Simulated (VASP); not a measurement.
# TbZn (Pm-3m) in VASP: single point with r2SCAN+U

Aim: the single point of TbZn with r2SCAN+U.

Everything below comes from runs of VASP 6.6.1. Logs are shortened: lines on timing, memory, paths and dates and some standing lists are left out, and cuts for length are marked.

## 1. The cell of the first run

Symmetry: Pm-3m, No. 221, cubic system. Conventional cell: a = 3.619 Å, b = 3.619 Å, c = 3.619 Å, α = 90.00°, β = 90.00°, γ = 90.00°. Within 4.1 Å of Zn (site symmetry m-3m) lie 8 Tb at 3.13 Å and 6 Zn at 3.62 Å. Within 4.1 Å of Tb (site symmetry m-3m) lie 8 Zn at 3.13 Å and 6 Tb at 3.62 Å.

## 2. Single point, r2SCAN+U, collinear spin, ferromagnetic start

The input, POSCAR:

```
TbZn
1.0
    3.6185178800      3.6185178800      0.0000000000
    0.0000000000      3.6185178800      3.6185178800
    3.6185178800      0.0000000000      3.6185178800
Zn Tb
2 2
Direct
    0.2500000000      0.2500000000      0.2500000000
    0.7500000000      0.7500000000      0.7500000000
    0.0000000000      0.0000000000      0.0000000000
    0.5000000000      0.5000000000      0.5000000000
```

The input, INCAR.step1:

```
PREC = Accurate
ENCUT = 520
ISMEAR = -5
SIGMA = 0.0574
LREAL = False
LASPH = True
NELM = 150
ISPIN = 2
MAGMOM = 0.01 0.01 6.94 6.94
LMAXMIX = 6
LDAU = True
LDAUTYPE = 2
LDAUL = -1 3
LDAUU = 0 6.24
LDAUJ = 0 0
NBANDS = 43
GGA = PE
ALGO = Normal
EDIFF = 1E-4
LWAVE = True
LCHARG = False
```

The input, INCAR.step2:

```
PREC = Accurate
ENCUT = 520
EDIFF = 1E-7
ISMEAR = 0
SIGMA = 0.0574
LREAL = False
LASPH = True
NELM = 150
ALGO = Normal
ISIF = 2
LWAVE = False
LCHARG = False
ISPIN = 2
MAGMOM = 0.01 0.01 6.94 6.94
LORBIT = 10
LMAXMIX = 6
LDAU = True
LDAUTYPE = 2
LDAUL = -1 3
LDAUU = 0 6.24
LDAUJ = 0 0
LDAUPRINT = 1
METAGGA = R2SCAN
LMIXTAU = True
NBANDS = 43
ISTART = 1
```

The input, KPOINTS:

```
Automatic mesh
0
Gamma
  6 6 6
```

Potentials or basis: VASP PAW PBE potentials, release 64 (Zn, Tb).

Run with:

```console
> cat potpaw_PBE.64/Zn/POTCAR potpaw_PBE.64/Tb/POTCAR > POTCAR
> cp INCAR.step1 INCAR
> mpirun -np 1 vasp_std > vasp.out
> cp INCAR.step2 INCAR
> mpirun -np 1 vasp_std > vasp.out
```

OUTCAR:

```text
PREC = Accurate
   ENCUT = 520
   EDIFF = 1E-7
   ISMEAR = 0
   LREAL = False
   LASPH = True
   NELM = 150
   ISIF = 2
   ISPIN = 2
   LORBIT = 10
   METAGGA = R2SCAN
   ISTART = 1

 ion  position               nearest neighbor table
   1  0.250  0.250  0.250-   3 3.13   3 3.13   3 3.13   3 3.13   4 3.13   4 3.13   4 3.13   4 3.13

   2  0.750  0.750  0.750-   4 3.13   4 3.13   4 3.13   3 3.13   4 3.13   3 3.13   3 3.13   3 3.13

   3  0.000  0.000  0.000-   2 3.13   2 3.13   2 3.13   1 3.13   2 3.13   1 3.13   1 3.13   1 3.13

   4  0.500  0.500  0.500-   1 3.13   1 3.13   1 3.13   1 3.13   2 3.13   2 3.13   2 3.13   2 3.13

  LATTYP: Found a face centered cubic cell.
 ALAT       =     7.2370357600

  Lattice vectors:

 A1 = (   3.6185178800,   3.6185178800,   0.0000000000)
 A2 = (   0.0000000000,   3.6185178800,   3.6185178800)
 A3 = (   3.6185178800,   0.0000000000,   3.6185178800)

Analysis of symmetry for initial positions (statically):
=====================================================================
 Subroutine PRICEL returns following result:

  LATTYP: Found a simple cubic cell.
 ALAT       =     3.6185178800
[... 12 lines left out ...]
 Subroutine GETGRP returns: Found 48 space group operations
 (whereof 48 operations were pure point group operations)
 out of a pool of 48 trial point group operations.

The static configuration has the point symmetry O_h .

Analysis of symmetry for dynamics (positions and initial velocities):
=====================================================================
 Subroutine PRICEL returns following result:

  LATTYP: Found a simple cubic cell.
 ALAT       =     3.6185178800
[... 12 lines left out ...]
 Subroutine GETGRP returns: Found 48 space group operations
 (whereof 48 operations were pure point group operations)
 out of a pool of 48 trial point group operations.

The dynamic configuration has the point symmetry O_h .

Analysis of structural, dynamic, and magnetic symmetry:
=====================================================================
 Subroutine PRICEL returns following result:

  LATTYP: Found a simple cubic cell.
 ALAT       =     3.6185178800
[... 12 lines left out ...]
 Subroutine GETGRP returns: Found 48 space group operations
 (whereof 48 operations were pure point group operations)
 out of a pool of 48 trial point group operations.

The overall configuration has the point symmetry O_h .

 Subroutine INISYM returns: Found 48 space group operations
 (whereof 48 operations are pure point group operations),
 and found     2 'primitive' translations

----------------------------------------------------------------------------------------

                                     Primitive cell

  volume of cell :      47.3797

  direct lattice vectors                    reciprocal lattice vectors
     0.000000000  0.000000000 -3.618517880     0.000000000  0.000000000 -0.276356241
     0.000000000  3.618517880  0.000000000     0.000000000  0.276356241  0.000000000
[... 171 lines left out ...]
  0.0000 -0.0000  0.0000 -0.0000 -0.0000  0.9929  0.0000
 -0.0000  0.0000 -0.0000 -0.0000  0.0005  0.0000  0.9923

spin component  2

  0.0013  0.0000 -0.0005 -0.0000  0.0000 -0.0000  0.0000
  0.0000  0.9820 -0.0000 -0.0000  0.0000  0.0000 -0.0000
 -0.0005 -0.0000  0.0015  0.0000 -0.0000 -0.0000  0.0000
 -0.0000 -0.0000  0.0000  0.0009  0.0000  0.0000  0.0000
  0.0000  0.0000 -0.0000  0.0000  0.0015 -0.0000  0.0005
 -0.0000  0.0000 -0.0000  0.0000 -0.0000  0.0019 -0.0000
  0.0000 -0.0000  0.0000  0.0000  0.0005 -0.0000  0.0013

 occupancies and eigenvectors

  o =  0.0009  v =  0.0000  0.0000  0.0000  0.0000  0.0000  0.0000  0.0000 -0.0000 -0.0000 -0.0000 -0.0005 -0.6124  0.0000  0.7906      0.0000  0.0000  0.0000  0.0000  0.0000  0.0000  0.0000  0.0000  0.0000  0.0000  0.0000  0.0000  0.0000  0.0000
  o =  0.0009  v =  0.0000  0.0000  0.0000  0.0000  0.0000  0.0000  0.0000  0.7906 -0.0000  0.6124  0.0000 -0.0000  0.0000  0.0000      0.0000  0.0000  0.0000  0.0000  0.0000  0.0000  0.0000  0.0000  0.0000  0.0000  0.0000  0.0000  0.0000  0.0000
  o =  0.0009  v =  0.0000  0.0000  0.0000  0.0000  0.0000  0.0000  0.0000  0.0000  0.0000  0.0000 -1.0000  0.0003  0.0000 -0.0004      0.0000  0.0000  0.0000  0.0000  0.0000  0.0000  0.0000  0.0000  0.0000  0.0000  0.0000  0.0000  0.0000  0.0000
  o =  0.0019  v =  0.0000  0.0000  0.0000  0.0000  0.0000  0.0000  0.0000  0.0000 -0.0000  0.0000 -0.0000 -0.7906  0.0003 -0.6124      0.0000  0.0000  0.0000  0.0000  0.0000  0.0000  0.0000  0.0000  0.0000  0.0000  0.0000  0.0000  0.0000  0.0000
  o =  0.0019  v =  0.0000  0.0000  0.0000  0.0000  0.0000  0.0000  0.0000 -0.6124 -0.0000  0.7906  0.0000 -0.0000  0.0000  0.0000      0.0000  0.0000  0.0000  0.0000  0.0000  0.0000  0.0000  0.0000  0.0000  0.0000  0.0000  0.0000  0.0000  0.0000
  o =  0.0019  v =  0.0000  0.0000  0.0000  0.0000  0.0000  0.0000  0.0000  0.0000  0.0000 -0.0000  0.0000  0.0002  1.0000  0.0002      0.0000  0.0000  0.0000  0.0000  0.0000  0.0000  0.0000  0.0000  0.0000  0.0000  0.0000  0.0000  0.0000  0.0000
  o =  0.9820  v =  0.0000  0.0000  0.0000  0.0000  0.0000  0.0000  0.0000  0.0000 -1.0000  0.0000  0.0000 -0.0000 -0.0000 -0.0000      0.0000  0.0000  0.0000  0.0000  0.0000  0.0000  0.0000  0.0000  0.0000  0.0000  0.0000  0.0000  0.0000  0.0000
  o =  0.9907  v =  0.0000  1.0000  0.0000 -0.0000 -0.0000  0.0000 -0.0000  0.0000  0.0000  0.0000  0.0000  0.0000  0.0000  0.0000      0.0000  0.0000  0.0000  0.0000  0.0000  0.0000  0.0000  0.0000  0.0000  0.0000  0.0000  0.0000  0.0000  0.0000
  o =  0.9919  v = -0.0000  0.0000 -0.0000  1.0000  0.0002  0.0000 -0.0002  0.0000  0.0000  0.0000  0.0000  0.0000  0.0000  0.0000      0.0000  0.0000  0.0000  0.0000  0.0000  0.0000  0.0000  0.0000  0.0000  0.0000  0.0000  0.0000  0.0000  0.0000
  o =  0.9919  v =  0.7906 -0.0000  0.6124  0.0000 -0.0000 -0.0000  0.0000  0.0000  0.0000  0.0000  0.0000  0.0000  0.0000  0.0000      0.0000  0.0000  0.0000  0.0000  0.0000  0.0000  0.0000  0.0000  0.0000  0.0000  0.0000  0.0000  0.0000  0.0000
  o =  0.9919  v =  0.0000 -0.0000  0.0000 -0.0003  0.6124 -0.0000 -0.7906  0.0000  0.0000  0.0000  0.0000  0.0000  0.0000  0.0000      0.0000  0.0000  0.0000  0.0000  0.0000  0.0000  0.0000  0.0000  0.0000  0.0000  0.0000  0.0000  0.0000  0.0000
  o =  0.9929  v =  0.0000 -0.0000 -0.0000 -0.0000 -0.0007  1.0000 -0.0006  0.0000  0.0000  0.0000  0.0000  0.0000  0.0000  0.0000      0.0000  0.0000  0.0000  0.0000  0.0000  0.0000  0.0000  0.0000  0.0000  0.0000  0.0000  0.0000  0.0000  0.0000
  o =  0.9929  v =  0.6124  0.0000 -0.7906  0.0000  0.0000 -0.0000  0.0000  0.0000  0.0000  0.0000  0.0000  0.0000  0.0000  0.0000      0.0000  0.0000  0.0000  0.0000  0.0000  0.0000  0.0000  0.0000  0.0000  0.0000  0.0000  0.0000  0.0000  0.0000
  o =  0.9929  v =  0.0000 -0.0000 -0.0000 -0.0000 -0.7906 -0.0009 -0.6124  0.0000  0.0000  0.0000  0.0000  0.0000  0.0000  0.0000      0.0000  0.0000  0.0000  0.0000  0.0000  0.0000  0.0000  0.0000  0.0000  0.0000  0.0000  0.0000  0.0000  0.0000

 number of electron      62.0000019 magnetization      13.2090522

 Free energy of the ion-electron system (eV)
  ---------------------------------------------------
  ext. energy  EPLUGINS =         0.00000000
  ---------------------------------------------------
  free energy    TOTEN  =       -96.59935614 eV

  energy without entropy =      -96.59350491  energy(sigma->0) =      -96.59643052

 E-fermi :   2.7310     XC(G=0): -11.4183

 val. band max:        2.7240788061   @ k =   0.5000   0.3333   0.0000
 cond. band min:       2.7812524373   @ k =  -0.3333   0.3333   0.1667
 fundamental gap:      0.0571736312
 Fermi energy:         2.7310089054

 spin component 1

 k-point     1 :       0.0000    0.0000    0.0000
  band No.  band energies     occupation
      1     -45.9106      1.00000
      2     -45.8585      1.00000
      3     -21.8231      1.00000
      4     -21.8230      1.00000
      5     -21.8230      1.00000
      6     -21.5623      1.00000
[... 725 lines left out ...]
     42       5.1811      0.00000
     43       5.9972      0.00000
 Fermi energy:         2.7310089054

 spin component 2

 k-point     1 :       0.0000    0.0000    0.0000
  band No.  band energies     occupation
      1     -42.5022      1.00000
      2     -42.4405      1.00000
      3     -19.4359      1.00000
      4     -19.4352      1.00000
      5     -19.4352      1.00000
      6     -19.1571      1.00000
[... 725 lines left out ...]
     42       7.1048      0.00000
     43       7.2423      0.00000

------------------------ aborting loop because EDIFF is reached ----------------------------------------

  FORCE on cell =-STRESS in cart. coord.  units (eV):
  Direction    XX          YY          ZZ          XY          YZ          ZX
  --------------------------------------------------------------------------------------
  -------------------------------------------------------------------------------------
  Total       -1.5214172     -1.5214172     -1.5214172      0.0000000      0.0000000     -0.0000000
  in kB      -25.7238965    -25.7238965    -25.7238965      0.0000000      0.0000000     -0.0000000
  external PRESSURE =     -25.7238965 kB  Pullay stress =       0.0000000 kB

 VOLUME and BASIS-vectors are now :
 -----------------------------------------------------------------------------
  energy-cutoff  :      520.00
  volume of cell :       94.76
      direct lattice vectors                 reciprocal lattice vectors
     3.618517880  3.618517880  0.000000000     0.138178121  0.138178121 -0.138178121
     0.000000000  3.618517880  3.618517880    -0.138178121  0.138178121  0.138178121
     3.618517880  0.000000000  3.618517880     0.138178121 -0.138178121  0.138178121

 POSITION                                       TOTAL-FORCE (eV/Angst)
 -----------------------------------------------------------------------------------
      1.80926      1.80926      1.80926         0.000000      0.000000      0.000000
      5.42778      5.42778      5.42778        -0.000000     -0.000000     -0.000000
      0.00000      0.00000      0.00000         0.000000     -0.000000      0.000000
      3.61852      3.61852      3.61852        -0.000000      0.000000     -0.000000
 -----------------------------------------------------------------------------------
    total drift:                                0.000000      0.000000     -0.000000

  FREE ENERGIE OF THE ION-ELECTRON SYSTEM (eV)
  ---------------------------------------------------
  free  energy   TOTEN  =       -96.5993561410 eV

  energy  without entropy=      -96.5935049069  energy(sigma->0) =      -96.59643052

 total charge

# of ion       s       p       d       f       tot
--------------------------------------------------
    1        0.670   0.410   9.695   0.000  10.775
    2        0.670   0.410   9.695   0.000  10.775
    3        2.060   5.621   0.574   7.930  16.184
    4        2.060   5.621   0.574   7.930  16.184
--------------------------------------------------
tot          5.459  12.060  20.538  15.859  53.918

 magnetization (x)

# of ion       s       p       d       f       tot
--------------------------------------------------
    1       -0.029   0.010   0.012   0.000  -0.006
    2       -0.029   0.010   0.012   0.000  -0.006
    3       -0.004  -0.064   0.205   5.951   6.088
    4       -0.004  -0.064   0.205   5.951   6.088
--------------------------------------------------
tot         -0.066  -0.108   0.435  11.902  12.163
```

Wall time 8.7 min (1 thread of AMD EPYC 9R45 (Zen 5), shared host); peak memory 0.35 GiB.

Results:

* Free energy: -96.5994 eV
* Pressure: -2.6 GPa
* Net moment: 13.21 μB per cell
* Site moments: Zn -0.01; Tb +6.09 μB
* Valence electrons inside the program's atomic spheres: Zn 10.78; Tb 16.18

Eigenvalues of the final occupation matrices:
| site | spin | trace | eigenvalues |
| --- | --- | --- | --- |
| site 3 f | 1 | 6.95 | 0.99 0.99 0.99 0.99 0.99 0.99 0.99 |
| site 3 f | 2 | 0.99 | 0.00 0.00 0.00 0.00 0.00 0.00 0.98 |
| site 4 f | 1 | 6.95 | 0.99 0.99 0.99 0.99 0.99 0.99 0.99 |
| site 4 f | 2 | 0.99 | 0.00 0.00 0.00 0.00 0.00 0.00 0.98 |

Caveat: the magnetic or orbital state may not be the lowest; the PAW data sets were made with another functional, which shifts forces and pressure a little; spin-orbit coupling is left out, which moves the levels of the heavy elements. The state reached can hang on the start; a lower one may exist.
